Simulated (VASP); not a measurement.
# TlInTe2 (I4/mcm) in VASP: single point with PBE+D3(BJ)

Aim: the single point of TlInTe2 with PBE+D3(BJ).

All numbers are computed with VASP 6.6.1; they aren't measurements. Logs are shortened: lines on timing, memory, paths and dates and some standing lists are left out, and cuts for length are marked.

### Step 1. The crystal as given

Symmetry: I4/mcm, No. 140, tetragonal system. Conventional cell: a = 8.494 Å, b = 8.494 Å, c = 7.181 Å, α = 90.00°, β = 90.00°, γ = 90.00°. Tl (site symmetry 422) is surrounded by 2 Tl at 3.59 Å and 8 Te at 3.59 Å. In (site symmetry -42m) is surrounded by 4 Te at 2.82 Å. Te (site symmetry m2m) has 2 In at 2.82 Å as nearest neighbours.

### Step 2. Single point, PBE+D3(BJ)

The input, INCAR:

```
SYSTEM = TlInTe2
ALGO = Fast
EDIFF = 1E-7
ENCUT = 520
GGA = PE
ISIF = 2
ISMEAR = 0
IVDW = 12
LASPH = .TRUE.
LCHARG = .TRUE.
LELF = .TRUE.
LREAL = .FALSE.
LVHAR = .TRUE.
LWAVE = .FALSE.
NBANDS = 48
NELM = 100
PREC = Accurate
SIGMA = 0.1
```

The input, KPOINTS:

```
k-points
0
G
  4 4 4
  0 0 0
```

The input, POSCAR:

```
TlInTe2
1.0
   -4.2470000000      4.2470000000      3.5905000000
    4.2470000000     -4.2470000000      3.5905000000
    4.2470000000      4.2470000000     -3.5905000000
Tl In Te
2 2 4
Direct
    0.2500000000      0.2500000000      0.0000000000
    0.7500000000      0.7500000000      0.0000000000
    0.7500000000      0.2500000000      0.5000000000
    0.2500000000      0.7500000000      0.5000000000
    0.6813000000      0.1813000000      0.8626000000
    0.1813000000      0.3187000000      0.5000000000
    0.3187000000      0.8187000000      0.1374000000
    0.8187000000      0.6813000000      0.5000000000
```

Potentials or basis: VASP PAW PBE potentials, release 64 (Tl_d, In_d, Te).

The run is started by

```console
$ cat potpaw_PBE.64/Tl_d/POTCAR potpaw_PBE.64/In_d/POTCAR potpaw_PBE.64/Te/POTCAR > POTCAR
$ mpirun -np 1 vasp_std > vasp.out
```

OUTCAR:

```text
SYSTEM = TlInTe2
   EDIFF = 1E-7
   ENCUT = 520
   GGA = PE
   ISIF = 2
   ISMEAR = 0
   IVDW = 12
   LASPH = .TRUE.
   LREAL = .FALSE.
   NELM = 100
   PREC = Accurate
 IVDW          = 12

 ion  position               nearest neighbor table
   1  0.250  0.250  0.000-   2 3.59   2 3.59   8 3.59   8 3.59   6 3.59   7 3.59   6 3.59   7 3.59
                             5 3.59   5 3.59
   2  0.750  0.750  0.000-   1 3.59   1 3.59   6 3.59   6 3.59   7 3.59   8 3.59   8 3.59   5 3.59
                             7 3.59   5 3.59
   3  0.750  0.250  0.500-   5 2.82   6 2.82   7 2.82   8 2.82   4 3.59   4 3.59
   4  0.250  0.750  0.500-   5 2.82   6 2.82   7 2.82   8 2.82   3 3.59   3 3.59
   5  0.681  0.181  0.863-   3 2.82   4 2.82   1 3.59   2 3.59   1 3.59   2 3.59
   6  0.181  0.319  0.500-   3 2.82   4 2.82   2 3.59   2 3.59   1 3.59   1 3.59
   7  0.319  0.819  0.137-   3 2.82   4 2.82   1 3.59   2 3.59   1 3.59   2 3.59
   8  0.819  0.681  0.500-   3 2.82   4 2.82   1 3.59   1 3.59   2 3.59   2 3.59

  LATTYP: Found a body centered tetragonal cell.
 ALAT       =     8.4940000000
 C/A-ratio  =     0.8454202967

  Lattice vectors:

 A1 = (  -4.2470000000,   4.2470000000,   3.5905000000)
 A2 = (   4.2470000000,  -4.2470000000,   3.5905000000)
 A3 = (   4.2470000000,   4.2470000000,  -3.5905000000)

Analysis of symmetry for initial positions (statically):
=====================================================================
 Subroutine PRICEL returns:
 Original cell was already a primitive cell.

 Routine SETGRP: Setting up the symmetry group for a
 body centered tetragonal supercell.

 Subroutine GETGRP returns: Found 16 space group operations
 (whereof  8 operations were pure point group operations)
 out of a pool of 16 trial point group operations.

The static configuration has the point symmetry C_4h.
 The point group associated with its full space group is D_4h.

Analysis of symmetry for dynamics (positions and initial velocities):
=====================================================================
 Subroutine PRICEL returns:
 Original cell was already a primitive cell.

 Routine SETGRP: Setting up the symmetry group for a
 body centered tetragonal supercell.

 Subroutine GETGRP returns: Found 16 space group operations
 (whereof  8 operations were pure point group operations)
 out of a pool of 16 trial point group operations.

The dynamic configuration has the point symmetry C_4h.
 The point group associated with its full space group is D_4h.

 Subroutine INISYM returns: Found 16 space group operations
 (whereof  8 operations are pure point group operations),
 and found     1 'primitive' translations

----------------------------------------------------------------------------------------

                                     Primitive cell

  volume of cell :     259.0475

  direct lattice vectors                    reciprocal lattice vectors
    -4.247000000  4.247000000  3.590500000     0.000000000  0.117730162  0.139256371
     4.247000000 -4.247000000  3.590500000     0.117730162  0.000000000  0.139256371
     4.247000000  4.247000000 -3.590500000     0.117730162  0.117730162  0.000000000

  length of vectors
     6.997550161  6.997550161  6.997550161     0.182353305  0.182353305  0.166495592

  position of ions in fractional coordinates (direct lattice)
     0.250000000  0.250000000  0.000000000
     0.750000000  0.750000000  0.000000000
     0.750000000  0.250000000  0.500000000
     0.250000000  0.750000000  0.500000000
     0.681300000  0.181300000  0.862600000
     0.181300000  0.318700000  0.500000000
     0.318700000  0.818700000  0.137400000
     0.818700000  0.681300000  0.500000000

  ion indices of the primitive-cell ions
   primitive index   ion index
                 1           1
                 2           2
                 3           3
                 4           4
                 5           5
                 6           6
                 7           7
                 8           8

----------------------------------------------------------------------------------------

 KPOINTS: k-points

Automatic generation of k-mesh.
 Grid dimensions read from file:
 generate k-points for:    4    4    4

 Generating k-lattice:

  Cartesian coordinates                     Fractional coordinates (reciprocal lattice)
     0.000000000  0.029432541  0.034814093     0.250000000  0.000000000  0.000000000
     0.029432541  0.000000000  0.034814093     0.000000000  0.250000000  0.000000000
     0.029432541  0.029432541  0.000000000     0.000000000  0.000000000  0.250000000

  Length of vectors
     0.045588326  0.045588326  0.041623898

  Shift w.r.t. Gamma in fractional coordinates (k-lattice)
     0.000000000  0.000000000  0.000000000

 Subroutine IBZKPT returns following result:
 ===========================================

 Found     13 irreducible k-points:

 Following reciprocal coordinates:
            Coordinates               Weight
  0.000000  0.000000  0.000000      1.000000
  0.250000  0.000000  0.000000      8.000000
  0.500000  0.000000  0.000000      4.000000
  0.250000  0.250000  0.000000      8.000000
  0.500000  0.250000 -0.000000     16.000000
 -0.250000  0.250000  0.000000      4.000000
  0.500000  0.500000  0.000000      2.000000
  0.250000  0.250000  0.250000      2.000000
 -0.250000  0.250000  0.250000      4.000000
  0.500000  0.500000  0.250000      4.000000
 -0.250000  0.500000  0.250000      8.000000
 -0.250000 -0.250000  0.250000      2.000000
  0.500000  0.500000  0.500000      1.000000
   k-points           NKPTS =     13   k-points in BZ     NKDIM =     13   number of bands    NBANDS=     48
   number of dos      NEDOS =    301   number of ions     NIONS =      8
   total plane-waves  NPLWV = 157464
   dimension x,y,z NGX =    54 NGY =   54 NGZ =   54
   dimension x,y,z NGXF=   108 NGYF=  108 NGZF=  108
   ions per type =               2   2   4
   NGX,Y,Z   is equivalent  to a cutoff of  12.83, 12.83, 12.83 a.u.
   NGXF,Y,Z  is equivalent  to a cutoff of  25.66, 25.66, 25.66 a.u.
 SYSTEM =  TlInTe2
   PREC   = accura    normal or accurate (medium, high low for compatibility)
   ISTART =      0    job   : 0-new  1-cont  2-samecut
   ICHARG =      2    charge: 1-file 2-atom 10-const
   ISPIN  =      1    spin polarized calculation?
   LNONCOLLINEAR =      F non collinear calculations
   LSORBIT =      F    spin-orbit coupling
   LASPH  =      T    aspherical Exc in radial PAW
   ENCUT  =  520.0 eV  38.22 Ry    6.18 a.u.  13.01 13.01 13.01*2*pi/ulx,y,z
   NELM   =    100;   NELMIN=  2; NELMDL= -5     # of ELM steps
   EDIFF  = 0.1E-06   stopping-criterion for ELM
   LREAL  =      F    real-space projection
   EDIFFG = 0.1E-05   stopping-criterion for IOM
   NSW    =      0    number of steps for IOM
   IBRION =     -1    ionic relax: 0-MD 1-quasi-New 2-CG
   NFREE  =      0    steps in history (QN), initial steepest desc. (CG)
   ISIF   =      2    stress and relaxation
   ISYM   =      2    0-nonsym 1-usesym 2-fastsym
   POTIM  = 0.5000    time-step for ionic-motion
   TEBEG  =    0.0;   TEEND  =   0.0 temperature during run
   PSTRESS=    0.0 pullay stress
   NELECT =      76.0000    total number of electrons
   NUPDOWN=      -1.0000    fix difference up-down
   EMIN   =  10.00;   EMAX   =-10.00  energy-range for DOS
   EFERMI =   0.00;   METHOD = LEGACY
   ISMEAR =     0;   SIGMA  =   0.10  broadening in eV -4-tet -1-fermi 0-gaus
   EFERMI_NEDOS =   21; number of points for ismear=-14 and -15
   IALGO  =     68    algorithm
   IMIX   =      4    mixing-type and parameters
     AMIX     =   0.40;   BMIX     =  1.00
     AMIX_MAG =   1.60;   BMIX_MAG =  1.00
  volume/ion in A,a.u.               =      32.38       218.52
  Fermi-wavevector in a.u.,A,eV,Ry     =   1.087810  2.055662 16.100178  1.183330
  Thomas-Fermi vector in A             =   2.223977
   LORBIT       =      0    0 simple, 1 ext, 2 COOP (PROOUT), +10 PAW based schemes
   GGA     = PE    functional components
   LHFCALC =     F    Hartree Fock is set to
   AEXX    =    0.0000 exact exchange contribution
   IVDW    =    12    specifies the selected vdW correction
   LEPSILON=     F    determine dielectric tensor
   LRPA    =     F    only Hartree local field effects (RPA)
 non-spin polarized calculation
 RMM-DIIS sequential band-by-band and
 Gauss-broadening in eV      SIGMA  =   0.10
  energy-cutoff  :      520.00
  volume of cell :      259.05
 maximum number of plane-waves:      7046
 NGX is ok and might be reduce to    54
   NGX = 25   NGY = 25   NGZ = 25

 number of electron      76.0000010 magnetization

 Free energy of the ion-electron system (eV)
  ---------------------------------------------------
  ext. energy  EPLUGINS =         0.00000000
  ---------------------------------------------------
  free energy    TOTEN  =       -24.98912947 eV

  energy without entropy =      -24.98912931  energy(sigma->0) =      -24.98912939

 E-fermi :   5.8208     XC(G=0):  -9.2728

 val. band max:        5.5154287098   @ k =   0.5000   0.5000   0.5000
 cond. band min:       6.1262395376   @ k =   0.5000   0.5000   0.5000
 fundamental gap:      0.6108108278
 Fermi energy:         5.8208350407

 k-point     1 :       0.0000    0.0000    0.0000
  band No.  band energies     occupation
      1      -9.2732      2.00000
      2      -9.2732      2.00000
      3      -9.2110      2.00000
      4      -9.1957      2.00000
      5      -9.1242      2.00000
      6      -9.1088      2.00000
[... 40 lines left out ...]
     47      10.5506      0.00000
     48      10.7098      0.00000

 k-point     2 :       0.2500    0.0000    0.0000
  band No.  band energies     occupation
      1      -9.2594      2.00000
      2      -9.2593      2.00000
      3      -9.1856      2.00000
      4      -9.1843      2.00000
      5      -9.1307      2.00000
      6      -9.1232      2.00000
[... 40 lines left out ...]
     47      10.0666      0.00000
     48      10.3456      0.00000

 k-point     3 :       0.5000    0.0000    0.0000
  band No.  band energies     occupation
      1      -9.2415      2.00000
      2      -9.2415      2.00000
      3      -9.1646      2.00000
      4      -9.1646      2.00000
      5      -9.1417      2.00000
      6      -9.1417      2.00000
[... 40 lines left out ...]
     47       9.7116      0.00000
     48       9.7127      0.00000

 k-point     4 :       0.2500    0.2500    0.0000
  band No.  band energies     occupation
      1      -9.2415      2.00000
      2      -9.2414      2.00000
      3      -9.1666      2.00000
      4      -9.1625      2.00000
      5      -9.1417      2.00000
      6      -9.1417      2.00000
[... 397 lines left out ...]
     47       9.3127      0.00000
     48       9.7752      0.00000

 k-point    12 :      -0.2500   -0.2500    0.2500
  band No.  band energies     occupation
      1      -9.2414      2.00000
      2      -9.2414      2.00000
      3      -9.1687      2.00000
      4      -9.1605      2.00000
      5      -9.1417      2.00000
      6      -9.1417      2.00000
[... 40 lines left out ...]
     47       9.4241      0.00000
     48       9.9865      0.00000

 k-point    13 :       0.5000    0.5000    0.5000
  band No.  band energies     occupation
      1      -9.2693      2.00000
      2      -9.2693      2.00000
      3      -9.2111      2.00000
      4      -9.1819      2.00000
      5      -9.1286      2.00000
      6      -9.1094      2.00000
[... 40 lines left out ...]
     47       9.0871      0.00000
     48       9.0871      0.00000

------------------------ aborting loop because EDIFF is reached ----------------------------------------

 Edisp (eV)   -2.93281

 E8    (eV) :    -1.4205

  FORCE on cell =-STRESS in cart. coord.  units (eV):
  Direction    XX          YY          ZZ          XY          YZ          ZX
  --------------------------------------------------------------------------------------
  -------------------------------------------------------------------------------------
  Total       0.30913     0.30913     0.65848     0.00000    -0.00000     0.00000
  in kB       1.91195     1.91195     4.07260     0.00000    -0.00000     0.00000
  external pressure =        2.63 kB  Pullay stress =        0.00 kB

 VOLUME and BASIS-vectors are now :
 -----------------------------------------------------------------------------
  energy-cutoff  :      520.00
  volume of cell :      259.05
      direct lattice vectors                 reciprocal lattice vectors
    -4.247000000  4.247000000  3.590500000     0.000000000  0.117730162  0.139256371
     4.247000000 -4.247000000  3.590500000     0.117730162  0.000000000  0.139256371
     4.247000000  4.247000000 -3.590500000     0.117730162  0.117730162  0.000000000

 POSITION                                       TOTAL-FORCE (eV/Angst)
 -----------------------------------------------------------------------------------
      0.00000      0.00000      1.79525        -0.000000      0.000000      0.000000
      0.00000      0.00000      5.38575         0.000000      0.000000      0.000000
      0.00000      4.24700      1.79525        -0.000000      0.000000      0.000000
      4.24700      0.00000      1.79525        -0.000000      0.000000      0.000000
      1.53996      5.78696      0.00000         0.152426      0.152426     -0.000000
      2.70704      1.53996     -0.00000        -0.152426      0.152426      0.000000
      2.70704     -1.53996      3.59050        -0.152426     -0.152426      0.000000
      1.53996      2.70704      3.59050         0.152426     -0.152426     -0.000000
 -----------------------------------------------------------------------------------
    total drift:                               -0.000000     -0.000000      0.000000

  FREE ENERGIE OF THE ION-ELECTRON SYSTEM (eV)
  ---------------------------------------------------
  free  energy   TOTEN  =       -27.9219428705 eV

  energy  without entropy=      -27.9219427136  energy(sigma->0) =      -27.92194279
```

It took 2.4 min on 1 thread of Intel Xeon 6975P-C (Granite Rapids), shared host; peak memory 0.49 GiB.

Results:

```yaml
Free_energy: -27.9219 eV
Pressure: 0.3 GPa
Largest_force: 0.216 eV/Å
Band_gap_on_the_k_mesh: 0.61 eV, direct
Dispersion_energy_per_atom: -0.367 eV
```

Forces in eV/Å, atoms in the order of the input:
```
Tl   0.000  0.000  0.000
Tl   0.000  0.000  0.000
In   0.000  0.000  0.000
In   0.000  0.000  0.000
Te   0.152  0.152  0.000
Te  -0.152  0.152  0.000
Te  -0.152 -0.152  0.000
Te   0.152 -0.152  0.000
```

Caveat: spin-orbit coupling is left out, which as a rule narrows the gap of such compounds by several tenths of an eV.
